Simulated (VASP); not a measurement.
# HfAu2 (I4/mmm) in VASP: notebook, part 2 of 2

VASP 6.6.1. The steps go on from the part before.

### Step 3. Single point, PBEsol (uniaxial strain along c: -6.0 %, then relaxed in part)

The input, INCAR:

```
SYSTEM = HfAu2
ALGO = Normal
EDIFF = 1E-6
ENCUT = 520
GGA = PS
ISIF = 2
ISMEAR = 0
LASPH = .TRUE.
LCHARG = .FALSE.
LREAL = .FALSE.
LWAVE = .FALSE.
NBANDS = 41
NELM = 100
PREC = Accurate
SIGMA = 0.1
```

The input, KPOINTS:

```
k-points
0
G
  10 10 4
  0 0 0
```

The input, POSCAR:

```
HfAu2
1.0
    3.6041734788      0.0000000000      0.0000000000
    0.0000000000      3.6041734788      0.0000000000
    0.0000000000      0.0000000000      8.1503904872
Hf Au
2 4
Direct
    0.0000000000      0.0000000000      0.0000000000
    0.5000000000      0.5000000000      0.5000000000
    0.5000000000      0.5000000000      0.1673059089
    0.0000000000      0.0000000000      0.3326940911
    0.0000000000      0.0000000000      0.6673059089
    0.5000000000      0.5000000000      0.8326940911
```

Potentials or basis: VASP PAW PBE potentials, release 64 (Hf_pv, Au).

Command:

```bash
> cat potpaw_PBE.64/Hf_pv/POTCAR potpaw_PBE.64/Au/POTCAR > POTCAR
> mpirun -np 1 vasp_std > vasp.out
```

Run time: 4.7 min. Hardware: 1 thread of AMD EPYC 7R43 (Zen 3), shared host; peak memory 0.32 GiB.

It converged, with:

| Property | Result |
| --- | --- |
| Free energy | -40.1335 eV |
| Pressure | 5.2 GPa |
| Largest force | 0.015 eV/Å |
| Band gap on the k mesh | zero (bands 32 and 33 overlap by 0.77 eV) |

Forces on the atoms (eV/Å):
```
Hf   0.000  0.000  0.000
Hf   0.000  0.000  0.000
Au   0.000  0.000 -0.015
Au   0.000  0.000  0.015
Au   0.000  0.000 -0.015
Au   0.000  0.000  0.015
```

Stress tensor (GPa, compression positive):
```
-0.95  0.00  0.00
 0.00 -0.95  0.00
 0.00  0.00 17.63
```

Levels at points of the mesh, in eV from the Fermi level:
```tsv
k point	band 28	band 29	band 30	band 31	band 32	band 33	band 34	band 35	band 36	band 37
(0.00, 0.00, 0.00)	-4.04	-3.55	-2.42	0.16	0.18	0.20	0.20	2.29	2.38	2.38
(0.50, 0.00, 0.00)	-3.92	-3.00	-3.00	-2.09	-2.09	0.32	0.32	1.37	1.37	1.90
(0.50, 0.50, 0.00)	-4.16	-2.46	-2.46	-2.09	-2.09	0.48	0.48	0.75	0.75	1.52
(0.00, 0.00, 0.50)	-4.31	-3.52	-3.52	0.17	0.17	0.67	0.67	0.67	0.67	2.97
(0.50, 0.00, 0.50)	-3.94	-3.36	-3.36	-0.22	-0.22	-0.10	-0.10	1.33	1.33	1.70
(0.50, 0.50, 0.50)	-3.97	-2.48	-2.48	-2.48	-2.48	-0.60	-0.60	2.75	2.75	2.75
```

Caveat: the cell differs from its parent crystal (uniaxial strain along c: -6.0 %, then relaxed in part); the cell stands under pressure; the PAW data sets were made with another functional, which shifts forces and pressure a little; spin-orbit coupling is left out, which moves the levels of the heavy elements.

### Step 4. Single point, PBEsol (biaxial strain in the a-b plane: +4.0 %)

The input, INCAR:

```
  PREC = Accurate
  ENCUT = 520
  EDIFF = 1E-6
  ISMEAR = 0
  SIGMA = 0.1
  LREAL = False
  LASPH = True
  NELM = 80
  ALGO = Fast
  ISIF = 2
  LWAVE = False
  LCHARG = False
  GGA = PS
  NBANDS = 41
```

The input, KPOINTS:

```
regular mesh
0
Gamma
  10 10 4
```

The input, POSCAR:

```
HfAu2
1.0
    3.6660060065      0.0000000000      0.0000000000
    0.0000000000      3.6660060065      0.0000000000
    0.0000000000      0.0000000000      8.4625331016
Hf Au
2 4
Direct
    0.0000000000      0.0000000000      0.0000000000
    0.5000000000      0.5000000000      0.5000000000
    0.5000000000      0.5000000000      0.1673903756
    0.0000000000      0.0000000000      0.3326096244
    0.0000000000      0.0000000000      0.6673903756
    0.5000000000      0.5000000000      0.8326096244
```

Potentials or basis: VASP PAW PBE potentials, release 64 (Hf_pv, Au).

Command:

```bash
> cat potpaw_PBE.64/Hf_pv/POTCAR potpaw_PBE.64/Au/POTCAR > POTCAR
> mpirun -np 1 vasp_std > vasp.out
```

OUTCAR:

```text
PREC = Accurate
   ENCUT = 520
   EDIFF = 1E-6
   ISMEAR = 0
   LREAL = False
   LASPH = True
   NELM = 80
   ISIF = 2
   GGA = PS

 ion  position               nearest neighbor table
   1  0.000  0.000  0.000-   4 2.81   5 2.81   3 2.95   6 2.95   3 2.95   6 2.95   3 2.95   6 2.95
                             3 2.95   6 2.95
   2  0.500  0.500  0.500-   3 2.81   6 2.81   5 2.95   4 2.95   4 2.95   5 2.95   4 2.95   5 2.95
                             4 2.95   5 2.95
   3  0.500  0.500  0.167-   2 2.81   6 2.83   4 2.95   4 2.95   4 2.95   4 2.95   1 2.95   1 2.95
                             1 2.95   1 2.95
   4  0.000  0.000  0.333-   1 2.81   5 2.83   3 2.95   3 2.95   3 2.95   3 2.95   2 2.95   2 2.95
[... 1287 lines left out ...]
  Total       -7.2767648     -7.2767648     -1.6370783      0.0000000      0.0000000      0.0000000
  in kB     -102.5090470   -102.5090470    -23.0618059      0.0000000      0.0000000      0.0000000
  external PRESSURE =     -76.0266333 kB  Pullay stress =       0.0000000 kB

 VOLUME and BASIS-vectors are now :
 -----------------------------------------------------------------------------
  energy-cutoff  :      520.00
  volume of cell :      113.73
      direct lattice vectors                 reciprocal lattice vectors
     3.666006006  0.000000000  0.000000000     0.272776422  0.000000000  0.000000000
     0.000000000  3.666006006  0.000000000     0.000000000  0.272776422  0.000000000
     0.000000000  0.000000000  8.462533102     0.000000000  0.000000000  0.118167928

 POSITION                                       TOTAL-FORCE (eV/Angst)
 -----------------------------------------------------------------------------------
      0.00000      0.00000      0.00000        -0.000000     -0.000000      0.000000
      1.83300      1.83300      4.23127        -0.000000     -0.000000      0.000000
      1.83300      1.83300      1.41655        -0.000000      0.000000     -0.082691
      0.00000      0.00000      2.81472        -0.000000     -0.000000      0.082691
      0.00000      0.00000      5.64781        -0.000000     -0.000000     -0.082691
      1.83300      1.83300      7.04599         0.000000      0.000000      0.082691
 -----------------------------------------------------------------------------------
    total drift:                                0.000000      0.000000      0.000000

  FREE ENERGIE OF THE ION-ELECTRON SYSTEM (eV)
  ---------------------------------------------------
  free  energy   TOTEN  =       -40.1741842031 eV

  energy  without entropy=      -40.1597062339  energy(sigma->0) =      -40.16694522
```

Run time: 1.9 min. Hardware: 1 thread of Intel Xeon 6975P-C (Granite Rapids), shared host; peak memory 0.37 GiB.

Results:

- Free energy: -40.1742 eV
- Pressure: -7.6 GPa
- Largest force: 0.083 eV/Å
- Band gap on the k mesh: zero (bands 32 and 33 overlap by 0.69 eV)

Forces in eV/Å, atoms in the order of the input:
```
Hf   0.000  0.000  0.000
Hf   0.000  0.000  0.000
Au   0.000  0.000 -0.083
Au   0.000  0.000  0.083
Au   0.000  0.000 -0.083
Au   0.000  0.000  0.083
```

Levels at points of the mesh, in eV from the Fermi level:
```tsv
k point	band 29	band 30	band 31	band 32	band 33	band 34	band 35	band 36
(0.00, 0.00, 0.00)	-3.50	-2.22	0.12	0.13	0.27	0.27	1.99	2.09
(0.50, 0.00, 0.00)	-2.95	-2.95	-2.03	-2.03	0.30	0.30	1.30	1.30
(0.50, 0.50, 0.00)	-2.28	-2.28	-1.84	-1.84	0.47	0.47	0.56	0.56
(0.00, 0.00, 0.50)	-3.32	-3.32	0.13	0.13	0.75	0.75	0.75	0.75
(0.50, 0.00, 0.50)	-3.25	-3.25	-0.27	-0.27	-0.16	-0.16	1.27	1.27
(0.50, 0.50, 0.50)	-2.22	-2.22	-2.22	-2.22	-0.56	-0.56	2.49	2.49
```

Caveat: the cell differs from its parent crystal (biaxial strain in the a-b plane: +4.0 %); the cell stands under tension; the PAW data sets were made with another functional, which shifts forces and pressure a little; spin-orbit coupling is left out, which moves the levels of the heavy elements.

### Step 5. Single point, PBEsol (strain along c alone, the other axes held: +6.0 %, then relaxed in part)

The input, INCAR:

```
SYSTEM = HfAu2
PREC = Accurate
ENCUT = 520
EDIFF = 1E-7
ISMEAR = 0
SIGMA = 0.1
LREAL = .False.
LASPH = .True.
NELM = 80
ALGO = Fast
ISIF = 2
LWAVE = .False.
LCHARG = .False.
GGA = PS
NBANDS = 41
```

The input, KPOINTS:

```
Automatic mesh
0
Gamma
  10 10 4
  0 0 0
```

The input, POSCAR:

```
HfAu2
1.0
    3.5250057755      0.0000000000      0.0000000000
    0.0000000000      3.5250057755      0.0000000000
    0.0000000000      0.0000000000      9.1908658685
Hf Au
2 4
Direct
    0.0000000000      0.0000000000      0.0000000000
    0.5000000000      0.5000000000      0.5000000000
    0.5000000000      0.5000000000      0.1675196660
    0.0000000000      0.0000000000      0.3324803340
    0.0000000000      0.0000000000      0.6675196660
    0.5000000000      0.5000000000      0.8324803340
```

Command:

```bash
> cat potpaw_PBE.64/Hf_pv/POTCAR potpaw_PBE.64/Au/POTCAR > POTCAR
> mpirun -np 1 vasp_std > vasp.out
```

Run time: 4.2 min. Hardware: 1 thread of Intel Xeon 6975P-C (Granite Rapids), shared host; peak memory 0.39 GiB.

Results (log left out):

```yaml
Free_energy: -40.1173 eV
Pressure: -9.9 GPa
Largest_force: 0.033 eV/Å
Band_gap_on_the_k_mesh: zero (bands 32 and 33 overlap by 0.62 eV)
```

Forces on the atoms (eV/Å):
```
Hf   0.000  0.000  0.000
Hf   0.000  0.000  0.000
Au   0.000  0.000 -0.033
Au   0.000  0.000  0.033
Au   0.000  0.000 -0.033
Au   0.000  0.000  0.033
```

Stress tensor (GPa, compression positive):
```
 -7.88   0.00   0.00
  0.00  -7.88   0.00
  0.00   0.00 -14.09
```

Levels at points of the mesh, in eV from the Fermi level:
| k point | band 29 | band 30 | band 31 | band 32 | band 33 | band 34 | band 35 | band 36 |
| --- | --- | --- | --- | --- | --- | --- | --- | --- |
| (0.00, 0.00, 0.00) | -3.53 | -2.08 | -0.18 | 0.03 | 0.64 | 0.64 | 0.65 | 2.20 |
| (0.50, 0.00, 0.00) | -3.00 | -3.00 | -1.98 | -1.98 | 0.27 | 0.27 | 0.86 | 0.86 |
| (0.50, 0.50, 0.00) | -2.40 | -2.40 | -1.36 | -1.36 | 0.80 | 0.80 | 1.07 | 1.07 |
| (0.00, 0.00, 0.50) | -3.18 | -3.18 | -0.07 | -0.07 | 1.20 | 1.20 | 1.20 | 1.20 |
| (0.50, 0.00, 0.50) | -3.01 | -3.01 | -0.57 | -0.57 | -0.53 | -0.53 | 0.75 | 0.75 |
| (0.50, 0.50, 0.50) | -2.02 | -2.02 | -2.02 | -2.02 | 0.18 | 0.18 | 2.45 | 2.45 |

Caveat: the cell differs from its parent crystal (strain along c alone, the other axes held: +6.0 %, then relaxed in part); the cell stands under tension; the PAW data sets were made with another functional, which shifts forces and pressure a little; spin-orbit coupling is left out, which moves the levels of the heavy elements.

### Step 6. The runs side by side

```csv
cell,gap on the mesh (eV),pressure (GPa),largest force (eV/Å)
"a = 3.490, b = 3.490, c = 9.017 Å, 6 atoms",none,-4.5,0.04
"a = 3.604, b = 3.604, c = 8.150 Å, 6 atoms",none,5.2,0.01
"a = 3.666, b = 3.666, c = 8.463 Å, 6 atoms",none,-7.6,0.08
"a = 3.525, b = 3.525, c = 9.191 Å, 6 atoms",none,-9.9,0.03
```

Alike in all rows: task single point; level PBEsol; potentials or basis VASP PAW PBE potentials, release 64 (Hf_pv, Au); no spin polarisation; k mesh 10 × 10 × 4; cutoff (eV) 520; smearing gaussian 0.1 eV.

Caveats: the PAW data sets were made with another functional, which shifts forces and pressure a little; spin-orbit coupling is left out, which moves the levels of the heavy elements; the cell stands under tension (at least some runs); the cell stands under pressure (at least some runs).

Total energies depend on the potentials used, so only differences within one code and one set of settings carry meaning.
